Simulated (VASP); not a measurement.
# SO2 in VASP 6.6.1, single-point calculation

INCAR

```
SIGMA = 0.02
NSW = 0
LWAVE = .FALSE.
IBRION = -1
ISIF = 2
ENCUT = 520
PREC = Accurate
LCHARG = .FALSE.
ISMEAR = -1
NBANDS = 27
GGA = PE
NELM = 91
LASPH = .TRUE.
EDIFF = 1E-7
LREAL = .FALSE.
ADDGRID = .TRUE.
```

KPOINTS

```
KPOINTS created by Atomic Simulation Environment
0
Gamma
4 6 6
0 0 0
```

POSCAR

```
S  O
 1.0000000000000000
     5.8552371304238910    0.0000000000000000    0.0000000000000000
     0.0000000000000000    2.8948743772366883    2.9954586195235611
     0.0000000000000000   -2.8948743772366883    2.9954586195235611
 S   O
   2   4
Cartesian
  0.0000000000000000  0.0000000000000000 -0.0365422492103941
  2.9276185652119451 -0.0000000000000001  2.9589163703131662
  0.8422339522318890 -2.0035112240741126  3.7206579783363178
  5.0130031781920001  2.0035112240741131  3.7206579783363178
  2.0853846129800564  0.8913631531625746  3.7206579783363183
  3.7698525174438342 -0.8913631531625745  3.7206579783363178
```

The recommended PBE PAW datasets give the neutral cell 36 valence electrons.

Command

```
mpirun -np 1 vasp_std
```

OSZICAR

```
N       E                     dE             d eps       ncg     rms          rms(c)
DAV:   1     0.217735664249E+03    0.21774E+03   -0.18347E+04  2106   0.119E+03
DAV:   2    -0.247374554322E+02   -0.24247E+03   -0.23489E+03  2603   0.274E+02
DAV:   3    -0.395316776489E+02   -0.14794E+02   -0.14692E+02  2758   0.723E+01
DAV:   4    -0.396662398934E+02   -0.13456E+00   -0.13443E+00  2591   0.765E+00
DAV:   5    -0.396680387339E+02   -0.17988E-02   -0.17987E-02  2598   0.859E-01    0.523E+01
DAV:   6    -0.343411302270E+02    0.53269E+01   -0.18612E+01  2254   0.306E+01    0.279E+01
DAV:   7    -0.343291831922E+02    0.11947E-01   -0.20156E+00  2240   0.959E+00    0.113E+01
DAV:   8    -0.343055083865E+02    0.23675E-01   -0.94690E-02  2776   0.213E+00    0.104E+00
DAV:   9    -0.343000913836E+02    0.54170E-02   -0.30770E-02  2562   0.121E+00    0.517E-01
DAV:  10    -0.343005360630E+02   -0.44468E-03   -0.30281E-03  2423   0.436E-01    0.859E-02
DAV:  11    -0.343004833489E+02    0.52714E-04   -0.10357E-04  2627   0.924E-02    0.334E-02
DAV:  12    -0.343004918792E+02   -0.85303E-05   -0.31798E-05  2438   0.351E-02    0.158E-02
DAV:  13    -0.343004907635E+02    0.11158E-05   -0.28398E-06  2643   0.126E-02    0.295E-03
DAV:  14    -0.343004907791E+02   -0.15621E-07   -0.97204E-07  2264   0.578E-03
   1 F= -.34300491E+02 E0= -.34300491E+02  d E =-.139970E-11
```

Standard output (part)

```
POSCAR found type information on POSCAR S O
 POSCAR found :  2 types and       6 ions
 LDA part: xc-table for (Slater+PW92), standard interpolation
 POSCAR, INCAR and KPOINTS ok, starting setup
 WAVECAR not read
 entering main loop
```

From OUTCAR

```
k-points           NKPTS =     39   k-points in BZ     NKDIM =     39   number of bands    NBANDS=     27

   NELECT =      36.0000    total number of electrons

   dimension x,y,z NGX =    48 NGY =   32 NGZ =   32
   dimension x,y,z NGXF=    96 NGYF=   64 NGZF=   64

  energy-cutoff  :      520.00
  volume of cell :      101.55
      direct lattice vectors                 reciprocal lattice vectors
     5.855237130  0.000000000  0.000000000     0.170787276  0.000000000  0.000000000
     0.000000000  2.894874377  2.995458620     0.000000000  0.172719066  0.166919348
     0.000000000 -2.894874377  2.995458620     0.000000000 -0.172719066  0.166919348

 k-points in reciprocal lattice and weights: KPOINTS created by Atomic Simulation Env
   0.00000000  0.00000000  0.00000000       0.007
   0.25000000  0.00000000  0.00000000       0.014
   0.50000000  0.00000000  0.00000000       0.007
   0.00000000  0.16666667  0.00000000       0.028
   0.25000000  0.16666667  0.00000000       0.056
   0.50000000  0.16666667  0.00000000       0.028
   0.00000000  0.33333333 -0.00000000       0.028
   0.25000000  0.33333333 -0.00000000       0.056
   ...

 E-fermi :  -0.1974

 k-point     1 :       0.0000    0.0000    0.0000
  band No.  band energies     occupation
      1     -22.3027      2.00000
      2     -22.0414      2.00000
      3     -19.6737      2.00000
      4     -19.5891      2.00000
      5      -9.1915      2.00000
      6      -8.5190      2.00000
      7      -6.0837      2.00000
      8      -5.8327      2.00000
      9      -5.5068      2.00000
     10      -5.3196      2.00000
     11      -5.1228      2.00000
     12      -4.8239      2.00000
     13      -3.2103      2.00000
     14      -2.2709      2.00000
     15      -2.0395      2.00000
     16      -1.9046      2.00000
     17      -1.7785      2.00000
     18      -1.3680      2.00000
     19       1.8988      0.00000
     20       2.3371      0.00000
     21       6.5080      0.00000
     22       7.3870      0.00000
     23       8.3634      0.00000
     24       9.3248      0.00000
     25       9.3673      0.00000
     26      10.0821      0.00000
     27      10.8132      0.00000

 k-point     2 :       0.2500    0.0000    0.0000
  band No.  band energies     occupation
      1     -22.2666      2.00000
      2     -22.0821      2.00000
      3     -19.6590      2.00000
      4     -19.5992      2.00000
      5      -9.1105      2.00000
      6      -8.6420      2.00000
      7      -6.1254      2.00000
      8      -5.8035      2.00000
      9      -5.6819      2.00000
     10      -5.2167      2.00000
     11      -4.8438      2.00000
     12      -4.8298      2.00000
     13      -3.0797      2.00000
     14      -2.4352      2.00000
     15      -2.3181      2.00000
     16      -2.0269      2.00000
     17      -1.5920      2.00000
     18      -1.3113      2.00000
     19       1.9464      0.00000
     20       2.2656      0.00000
     21       6.8810      0.00000
     22       7.5182      0.00000
     23       8.2557      0.00000
     24       8.6397      0.00000
     25       9.6263      0.00000
     26       9.9631      0.00000
     27      11.2765      0.00000

 ...

  Total        2.2190992      2.2125803      1.9283804      0.0000000      0.0000000      0.0000000
  in kB       35.0122291     34.9093772     30.4253621      0.0000000      0.0000000      0.0000000
  external PRESSURE =      33.4489895 kB  Pullay stress =       0.0000000 kB

 POSITION                                       TOTAL-FORCE (eV/Angst)
 -----------------------------------------------------------------------------------
      0.00000      0.00000      5.95437         0.000000      0.000000     -0.452783
      2.92762      0.00000      2.95892         0.000000      0.000000     -0.452783
      0.84223     -2.00351      3.72066         0.268595      0.292133      0.226392
      5.01300      2.00351      3.72066        -0.268595     -0.292133      0.226392
      2.08538      0.89136      3.72066        -0.268595      0.292133      0.226392
      3.76985     -0.89136      3.72066         0.268595     -0.292133      0.226392
 -----------------------------------------------------------------------------------
    total drift:                               -0.000000      0.000000     -0.000140

  FREE ENERGIE OF THE ION-ELECTRON SYSTEM (eV)
  ---------------------------------------------------
  free  energy   TOTEN  =       -34.3004907791 eV

  energy  without entropy=      -34.3004907791  energy(sigma->0) =      -34.30049078
```

It converged. Results: gap between bands v and c on the k mesh 2.54 eV; least direct gap on the k mesh 3.26 eV; pressure 3.3 GPa; largest force 0.46 eV/Å. Band v is the last that the valence electrons fill when counted band by band, and c is the next.

On sound settings PBE gives a gap of 2.54 eV on its mesh and a pressure of 3.3 GPa for the intended cell.

The run took about 97 s on one core of a shared host (Intel Xeon Platinum 8488C) and held 0.3 GiB at most.
